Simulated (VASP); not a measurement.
# TeAs (R-3m) in VASP: notebook

The runs below take TeAs through single point, with PBEsol+D3(BJ).

Program: VASP 6.6.1. These are calculated values, not measurements. Logs are shortened: lines on timing, memory, paths and dates and some standing lists are left out, and cuts for length are marked.

### 1 The cell of the first run

Symmetry: R-3m, No. 166, trigonal system. Conventional cell: a = 4.431 Å, b = 4.431 Å, c = 9.225 Å, α = 90.00°, β = 90.00°, γ = 120.00°. Te (site symmetry -3m) has 6 As at 2.98 Å and 6 Te at 4.00 Å within 4.0 Å. Within 4.0 Å of As (site symmetry -3m) lie 6 Te at 2.98 Å and 6 As at 4.00 Å.

### 2 Single point, PBEsol+D3(BJ)

The input, INCAR:

```
PREC = Accurate
ENCUT = 520
EDIFF = 1E-6
ISMEAR = 0
SIGMA = 0.15
LREAL = False
LASPH = True
NELM = 100
ALGO = Normal
ISIF = 2
LWAVE = False
LCHARG = False
GGA = PS
IVDW = 12
NBANDS = 12
```

The input, KPOINTS:

```
Automatic mesh
0
Gamma
  16 16 16
```

The input, POSCAR:

```
TeAs
1.0
   -0.3132868689      2.8195818198      2.8195818198
    2.8195818198     -0.3132868689      2.8195818198
    2.8195818198      2.8195818198     -0.3132868689
Te As
1 1
Direct
    0.5000000000      0.5000000000      0.5000000000
    0.0000000000      0.0000000000      0.0000000000
```

Potentials or basis: VASP PAW PBE potentials, release 64 (Te, As).

Run with:

```sh
$ cat potpaw_PBE.64/Te/POTCAR potpaw_PBE.64/As/POTCAR > POTCAR
$ mpirun -np 1 vasp_std > vasp.out
```

OUTCAR:

```text
PREC = Accurate
   ENCUT = 520
   EDIFF = 1E-6
   ISMEAR = 0
   LREAL = False
   LASPH = True
   NELM = 100
   ISIF = 2
   GGA = PS
   IVDW = 12
 IVDW          = 12

 ion  position               nearest neighbor table
   1  0.500  0.500  0.500-   2 2.98   2 2.98   2 2.98   2 2.98   2 2.98   2 2.98
   2  0.000  0.000  0.000-   1 2.98   1 2.98   1 2.98   1 2.98   1 2.98   1 2.98

  LATTYP: Found a trigonal (rhomboedric) cell.
 ALAT       =     3.9997789863
 COS(alpha) =     0.3865030675

  Lattice vectors:

 A1 = (  -0.3132868689,   2.8195818198,   2.8195818198)
 A2 = (   2.8195818198,  -0.3132868689,   2.8195818198)
 A3 = (   2.8195818198,   2.8195818198,  -0.3132868689)

Analysis of symmetry for initial positions (statically):
=====================================================================
 Subroutine PRICEL returns:
 Original cell was already a primitive cell.

 Routine SETGRP: Setting up the symmetry group for a
 trigonal (rhombohedral) supercell.

 Subroutine GETGRP returns: Found 12 space group operations
 (whereof 12 operations were pure point group operations)
 out of a pool of 12 trial point group operations.

The static configuration has the point symmetry D_3d.

Analysis of symmetry for dynamics (positions and initial velocities):
=====================================================================
 Subroutine PRICEL returns:
 Original cell was already a primitive cell.

 Routine SETGRP: Setting up the symmetry group for a
 trigonal (rhombohedral) supercell.

 Subroutine GETGRP returns: Found 12 space group operations
 (whereof 12 operations were pure point group operations)
 out of a pool of 12 trial point group operations.

The dynamic configuration has the point symmetry D_3d.

 Subroutine INISYM returns: Found 12 space group operations
 (whereof 12 operations are pure point group operations),
 and found     1 'primitive' translations

----------------------------------------------------------------------------------------

                                     Primitive cell

  volume of cell :      52.2728

  direct lattice vectors                    reciprocal lattice vectors
    -0.313286869  2.819581820  2.819581820    -0.150210009  0.168986261  0.168986261
     2.819581820 -0.313286869  2.819581820     0.168986261 -0.150210009  0.168986261
     2.819581820  2.819581820 -0.313286869     0.168986261  0.168986261 -0.150210009

  length of vectors
     3.999778986  3.999778986  3.999778986     0.282268949  0.282268949  0.282268949

  position of ions in fractional coordinates (direct lattice)
     0.500000000  0.500000000  0.500000000
     0.000000000  0.000000000  0.000000000

  ion indices of the primitive-cell ions
   primitive index   ion index
                 1           1
                 2           2

----------------------------------------------------------------------------------------

 KPOINTS: Automatic mesh

Automatic generation of k-mesh.
 Grid dimensions read from file:
 generate k-points for:   16   16   16

 Generating k-lattice:

  Cartesian coordinates                     Fractional coordinates (reciprocal lattice)
    -0.009388126  0.010561641  0.010561641     0.062500000  0.000000000  0.000000000
     0.010561641 -0.009388126  0.010561641     0.000000000  0.062500000  0.000000000
     0.010561641  0.010561641 -0.009388126     0.000000000  0.000000000  0.062500000

  Length of vectors
     0.017641809  0.017641809  0.017641809

  Shift w.r.t. Gamma in fractional coordinates (k-lattice)
     0.000000000  0.000000000  0.000000000

 Subroutine IBZKPT returns following result:
 ===========================================

 Found    417 irreducible k-points:

 Following reciprocal coordinates:
            Coordinates               Weight
  0.000000  0.000000  0.000000      1.000000
  0.062500  0.000000  0.000000      6.000000
  0.125000  0.000000  0.000000      6.000000
  0.187500  0.000000  0.000000      6.000000
  0.250000  0.000000  0.000000      6.000000
  0.312500  0.000000 -0.000000      6.000000
[... 16 lines left out ...]
 -0.125000  0.062500 -0.000000     12.000000
 -0.062500  0.062500  0.000000      6.000000
 [... further k-points ...]
   k-points           NKPTS =    417   k-points in BZ     NKDIM =    417   number of bands    NBANDS=     12
   number of dos      NEDOS =    301   number of ions     NIONS =      2
   total plane-waves  NPLWV =  27000
   dimension x,y,z NGX =    30 NGY =   30 NGZ =   30
   dimension x,y,z NGXF=    60 NGYF=   60 NGZF=   60
   ions per type =               1   1
   NGX,Y,Z   is equivalent  to a cutoff of  12.47, 12.47, 12.47 a.u.
   NGXF,Y,Z  is equivalent  to a cutoff of  24.94, 24.94, 24.94 a.u.
 SYSTEM =  unknown system
   PREC   = accura    normal or accurate (medium, high low for compatibility)
   ISTART =      0    job   : 0-new  1-cont  2-samecut
   ICHARG =      2    charge: 1-file 2-atom 10-const
   ISPIN  =      1    spin polarized calculation?
   LNONCOLLINEAR =      F non collinear calculations
   LSORBIT =      F    spin-orbit coupling
   LASPH  =      T    aspherical Exc in radial PAW
   ENCUT  =  520.0 eV  38.22 Ry    6.18 a.u.   7.44  7.44  7.44*2*pi/ulx,y,z
   NELM   =    100;   NELMIN=  2; NELMDL= -5     # of ELM steps
   EDIFF  = 0.1E-05   stopping-criterion for ELM
   LREAL  =      F    real-space projection
   EDIFFG = 0.1E-04   stopping-criterion for IOM
   NSW    =      0    number of steps for IOM
   IBRION =     -1    ionic relax: 0-MD 1-quasi-New 2-CG
   NFREE  =      0    steps in history (QN), initial steepest desc. (CG)
   ISIF   =      2    stress and relaxation
   ISYM   =      2    0-nonsym 1-usesym 2-fastsym
   POTIM  = 0.5000    time-step for ionic-motion
   TEBEG  =    0.0;   TEEND  =   0.0 temperature during run
   PSTRESS=    0.0 pullay stress
   NELECT =      11.0000    total number of electrons
   NUPDOWN=      -1.0000    fix difference up-down
   EMIN   =  10.00;   EMAX   =-10.00  energy-range for DOS
   EFERMI =   0.00;   METHOD = LEGACY
   ISMEAR =     0;   SIGMA  =   0.15  broadening in eV -4-tet -1-fermi 0-gaus
   EFERMI_NEDOS =   21; number of points for ismear=-14 and -15
   IALGO  =     38    algorithm
   IMIX   =      4    mixing-type and parameters
     AMIX     =   0.40;   BMIX     =  1.00
     AMIX_MAG =   1.60;   BMIX_MAG =  1.00
  volume/ion in A,a.u.               =      26.14       176.38
  Fermi-wavevector in a.u.,A,eV,Ry     =   0.973749  1.840120 12.900881  0.948188
  Thomas-Fermi vector in A             =   2.104154
   LORBIT       =      0    0 simple, 1 ext, 2 COOP (PROOUT), +10 PAW based schemes
   GGA     = PS    functional components
   LHFCALC =     F    Hartree Fock is set to
   AEXX    =    0.0000 exact exchange contribution
   IVDW    =    12    specifies the selected vdW correction
   LEPSILON=     F    determine dielectric tensor
   LRPA    =     F    only Hartree local field effects (RPA)
 non-spin polarized calculation
 Gauss-broadening in eV      SIGMA  =   0.15
  energy-cutoff  :      520.00
  volume of cell :       52.27
 maximum number of plane-waves:      1424
 NGX is ok and might be reduce to    30
   NGX = 15   NGY = 15   NGZ = 15

 number of electron      10.9999999 magnetization

 Free energy of the ion-electron system (eV)
  ---------------------------------------------------
  ext. energy  EPLUGINS =         0.00000000
  ---------------------------------------------------
  free energy    TOTEN  =        -8.42847643 eV

  energy without entropy =       -8.41504598  energy(sigma->0) =       -8.42176120

 E-fermi :   6.1615     XC(G=0):  -9.9384

 val. band max:        6.1585936215   @ k =  -0.3750   0.0625  -0.0000
 cond. band min:       6.1656309629   @ k =   0.4375   0.3750   0.3750
 fundamental gap:      0.0070373414
 Fermi energy:         6.1614896338

 k-point     1 :       0.0000    0.0000    0.0000
  band No.  band energies     occupation
      1      -7.9142      2.00000
      2      -0.9871      2.00000
      3       3.2359      2.00000
      4       3.2359      2.00000
      5       4.7544      2.00000
      6       8.1794      0.00000
      7       8.9547      0.00000
      8       8.9547      0.00000
      9      10.5266      0.00000
     10      10.5266      0.00000
     11      13.2359      0.00000
     12      13.4657      0.00000

 k-point     2 :       0.0625    0.0000    0.0000
  band No.  band energies     occupation
      1      -7.8738      2.00000
      2      -1.1329      2.00000
      3       3.2572      2.00000
      4       3.3300      2.00000
      5       4.7255      2.00000
      6       8.0401      0.00000
      7       8.7560      0.00000
      8       8.8294      0.00000
      9      10.5953      0.00000
     10      10.6508      0.00000
     11      13.1719      0.00000
     12      13.6603      0.00000

 k-point     3 :       0.1250    0.0000    0.0000
  band No.  band energies     occupation
      1      -7.7528      2.00000
      2      -1.5282      2.00000
      3       3.3220      2.00000
      4       3.5725      2.00000
      5       4.6613      2.00000
      6       7.6761      0.00000
      7       8.2659      0.00000
      8       8.5100      0.00000
      9      10.8004      0.00000
     10      10.9674      0.00000
     11      13.1707      0.00000
     12      14.1876      0.00000
[... 286 lines left out ...]
 k-point    23 :      -0.1250    0.0625   -0.0000
  band No.  band energies     occupation
      1      -7.6663      2.00000
      2      -1.7941      2.00000
      3       3.0669      2.00000
      4       3.9891      2.00000
      5       4.6859      2.00000
      6       7.2999      0.00000
      7       7.8717      0.00000
      8       8.7637      0.00000
      9      10.9797      0.00000
     10      11.2075      0.00000
     11      13.5024      0.00000
     12      14.0764      0.00000

 k-point    24 :      -0.0625    0.0625    0.0000
  band No.  band energies     occupation
      1      -7.8101      2.00000
      2      -1.3651      2.00000
      3       3.1501      2.00000
      4       3.6212      2.00000
      5       4.6935      2.00000
      6       7.7779      0.00000
      7       8.3966      0.00000
      8       8.8960      0.00000
      9      10.7342      0.00000
     10      10.8160      0.00000
     11      13.3741      0.00000
     12      13.6987      0.00000

 [... further k-points ...]

------------------------ aborting loop because EDIFF is reached ----------------------------------------

 Edisp (eV)   -0.81583

 E8    (eV) :    -0.5410

  FORCE on cell =-STRESS in cart. coord.  units (eV):
  Direction    XX          YY          ZZ          XY          YZ          ZX
  --------------------------------------------------------------------------------------
  -------------------------------------------------------------------------------------
  Total      -2.01049    -2.01049    -2.01049     0.33674     0.33674     0.33674
  in kB     -61.62224   -61.62224   -61.62224    10.32127    10.32127    10.32127
  external pressure =      -61.62 kB  Pullay stress =        0.00 kB

 VOLUME and BASIS-vectors are now :
 -----------------------------------------------------------------------------
  energy-cutoff  :      520.00
  volume of cell :       52.27
      direct lattice vectors                 reciprocal lattice vectors
    -0.313286869  2.819581820  2.819581820    -0.150210009  0.168986261  0.168986261
     2.819581820 -0.313286869  2.819581820     0.168986261 -0.150210009  0.168986261
     2.819581820  2.819581820 -0.313286869     0.168986261  0.168986261 -0.150210009

 POSITION                                       TOTAL-FORCE (eV/Angst)
 -----------------------------------------------------------------------------------
      2.66294      2.66294      2.66294         0.000000     -0.000000     -0.000000
      0.00000      0.00000      0.00000        -0.000000      0.000000      0.000000
 -----------------------------------------------------------------------------------
    total drift:                               -0.000000     -0.000000      0.000000

  FREE ENERGIE OF THE ION-ELECTRON SYSTEM (eV)
  ---------------------------------------------------
  free  energy   TOTEN  =        -9.2443039399 eV

  energy  without entropy=       -9.2308734901  energy(sigma->0) =       -9.23758872
```

It took 4 min on 1 thread of Intel Xeon Platinum 8259CL at 2.50GHz (Skylake/Cascade Lake), shared host; peak memory 0.41 GiB.

Results:

```yaml
Free_energy: -9.2443 eV
Pressure: -6.2 GPa
Band_gap_on_the_k_mesh: zero (an odd number of electrons rules out a gap without spin polarisation)
Dispersion_energy_per_atom: -0.408 eV
```

Stress tensor (GPa, compression positive):
```
-6.16  1.03  1.03
 1.03 -6.16  1.03
 1.03  1.03 -6.16
```

Levels at points of the mesh, in eV from the Fermi level:
```tsv
k point	band 2	band 3	band 4	band 5	band 6	band 7	band 8	band 9
(0.00, 0.00, 0.00)	-7.15	-2.93	-2.93	-1.41	2.02	2.79	2.79	4.37
(0.50, 0.00, 0.00)	-11.28	-1.57	-1.54	-1.13	-0.90	-0.44	0.12	7.65
(0.50, 0.50, 0.00)	-9.44	-6.30	-4.86	-3.55	2.40	3.61	4.17	5.30
(0.50, 0.50, 0.50)	-10.80	-2.21	-2.21	-2.08	-1.70	-1.70	-1.34	9.03
```

Caveat: the cell stands under tension; the PAW data sets were made with another functional, which shifts forces and pressure a little; spin-orbit coupling is left out, which moves the levels of the heavy elements.

### 3 Single point, PBEsol+D3(BJ)

Changes to INCAR since step 2:

```diff
@@ -2,3 +2,3 @@
 ENCUT = 520
-EDIFF = 1E-6
+EDIFF = 1E-7
 ISMEAR = 0
@@ -7,3 +7,3 @@
 LASPH = True
-NELM = 100
+NELM = 60
 ALGO = Normal
```

KPOINTS is that of step 2.

The input, POSCAR:

```
TeAs
1.0
    0.3723575425      3.1650391112      3.1650391112
    3.1650391112      0.3723575425      3.1650391112
    3.1650391112      3.1650391112      0.3723575425
Te As
1 1
Direct
    0.5000000000      0.5000000000      0.5000000000
    0.0000000000      0.0000000000      0.0000000000
```

Potentials or basis: VASP PAW PBE potentials, release 64 (Te, As).

Run with:

```sh
$ cat potpaw_PBE.64/Te/POTCAR potpaw_PBE.64/As/POTCAR > POTCAR
$ mpirun -np 1 vasp_std > vasp.out
```

OUTCAR:

```text
PREC = Accurate
   ENCUT = 520
   EDIFF = 1E-7
   ISMEAR = 0
   LREAL = False
   LASPH = True
   NELM = 60
   ISIF = 2
   GGA = PS
   IVDW = 12
 IVDW          = 12

 ion  position               nearest neighbor table
   1  0.500  0.500  0.500-   2 2.99   2 2.99   2 2.99   2 2.99   2 2.99   2 2.99
   2  0.000  0.000  0.000-   1 2.99   1 2.99   1 2.99   1 2.99   1 2.99   1 2.99

  LATTYP: Found a trigonal (rhomboedric) cell.
 ALAT       =     4.4915025649
 COS(alpha) =     0.6134020619

  Lattice vectors:

 A1 = (   0.3723575425,   3.1650391112,   3.1650391112)
 A2 = (   3.1650391112,   0.3723575425,   3.1650391112)
 A3 = (   3.1650391112,   3.1650391112,   0.3723575425)

Analysis of symmetry for initial positions (statically):
=====================================================================
 Subroutine PRICEL returns:
 Original cell was already a primitive cell.

 Routine SETGRP: Setting up the symmetry group for a
 trigonal (rhombohedral) supercell.

 Subroutine GETGRP returns: Found 12 space group operations
 (whereof 12 operations were pure point group operations)
 out of a pool of 12 trial point group operations.

The static configuration has the point symmetry D_3d.

Analysis of symmetry for dynamics (positions and initial velocities):
=====================================================================
 Subroutine PRICEL returns:
 Original cell was already a primitive cell.

 Routine SETGRP: Setting up the symmetry group for a
 trigonal (rhombohedral) supercell.

 Subroutine GETGRP returns: Found 12 space group operations
 (whereof 12 operations were pure point group operations)
 out of a pool of 12 trial point group operations.

The dynamic configuration has the point symmetry D_3d.

 Subroutine INISYM returns: Found 12 space group operations
 (whereof 12 operations are pure point group operations),
 and found     1 'primitive' translations

----------------------------------------------------------------------------------------

                                     Primitive cell
[... 121 lines left out ...]
   LRPA    =     F    only Hartree local field effects (RPA)
 non-spin polarized calculation
 Gauss-broadening in eV      SIGMA  =   0.15
  energy-cutoff  :      520.00
  volume of cell :       52.27
 maximum number of plane-waves:      1437
 NGX is ok and might be reduce to    36
   NGX = 17   NGY = 17   NGZ = 17

 number of electron      11.0000000 magnetization

 Free energy of the ion-electron system (eV)
  ---------------------------------------------------
  ext. energy  EPLUGINS =         0.00000000
  ---------------------------------------------------
  free energy    TOTEN  =        -8.39289398 eV

  energy without entropy =       -8.37993577  energy(sigma->0) =       -8.38641487

 E-fermi :   6.1462     XC(G=0):  -9.9427

 val. band max:        6.1461113802   @ k =   0.5000   0.1875   0.1875
 cond. band min:       6.1476957712   @ k =   0.3750   0.1875   0.1875
 fundamental gap:      0.0015843909
 Fermi energy:         6.1461650634

 k-point     1 :       0.0000    0.0000    0.0000
  band No.  band energies     occupation
      1      -7.9069      2.00000
      2      -1.1254      2.00000
      3       2.3561      2.00000
      4       4.5475      2.00000
      5       4.5475      2.00000
      6       8.4277      0.00000
      7       8.4277      0.00000
      8       9.3106      0.00000
      9      10.2830      0.00000
     10      12.1052      0.00000
     11      12.1052      0.00000
     12      13.5095      0.00000
[... 331 lines left out ...]
 k-point    24 :      -0.0625    0.0625    0.0000
  band No.  band energies     occupation
      1      -7.7806      2.00000
      2      -1.3424      2.00000
      3       2.4487      2.00000
      4       4.4188      2.00000
      5       4.4501      2.00000
      6       7.7080      0.00000
      7       7.9902      0.00000
      8       8.9903      0.00000
      9      10.6928      0.00000
     10      11.5724      0.00000
     11      12.5506      0.00000
     12      13.7722      0.00000

 [... further k-points ...]

------------------------ aborting loop because EDIFF is reached ----------------------------------------

 Edisp (eV)   -0.81600

 E8    (eV) :    -0.5411

  FORCE on cell =-STRESS in cart. coord.  units (eV):
  Direction    XX          YY          ZZ          XY          YZ          ZX
  --------------------------------------------------------------------------------------
  -------------------------------------------------------------------------------------
  Total      -2.04320    -2.04320    -2.04320    -0.53798    -0.53798    -0.53798
  in kB     -62.62468   -62.62468   -62.62468   -16.48931   -16.48931   -16.48931
  external pressure =      -62.62 kB  Pullay stress =        0.00 kB

 VOLUME and BASIS-vectors are now :
 -----------------------------------------------------------------------------
  energy-cutoff  :      520.00
  volume of cell :       52.27
      direct lattice vectors                 reciprocal lattice vectors
     0.372357543  3.165039111  3.165039111    -0.188986021  0.169092756  0.169092756
     3.165039111  0.372357543  3.165039111     0.169092756 -0.188986021  0.169092756
     3.165039111  3.165039111  0.372357543     0.169092756  0.169092756 -0.188986021

 POSITION                                       TOTAL-FORCE (eV/Angst)
 -----------------------------------------------------------------------------------
      3.35122      3.35122      3.35122         0.000000     -0.000000      0.000000
      0.00000      0.00000      0.00000        -0.000000      0.000000     -0.000000
 -----------------------------------------------------------------------------------
    total drift:                                0.000000      0.000000      0.000000

  FREE ENERGIE OF THE ION-ELECTRON SYSTEM (eV)
  ---------------------------------------------------
  free  energy   TOTEN  =        -9.2088901017 eV

  energy  without entropy=       -9.1959318974  energy(sigma->0) =       -9.20241100
```

It took 5.1 min on 1 thread of Intel Xeon Platinum 8259CL at 2.50GHz (Skylake/Cascade Lake), shared host; peak memory 0.44 GiB.

What came out:

```yaml
Free_energy: -9.2089 eV
Pressure: -6.3 GPa
Band_gap_on_the_k_mesh: zero (an odd number of electrons rules out a gap without spin polarisation)
Dispersion_energy_per_atom: -0.408 eV
```

Caveat: the cell stands under tension; the PAW data sets were made with another functional, which shifts forces and pressure a little; spin-orbit coupling is left out, which moves the levels of the heavy elements.
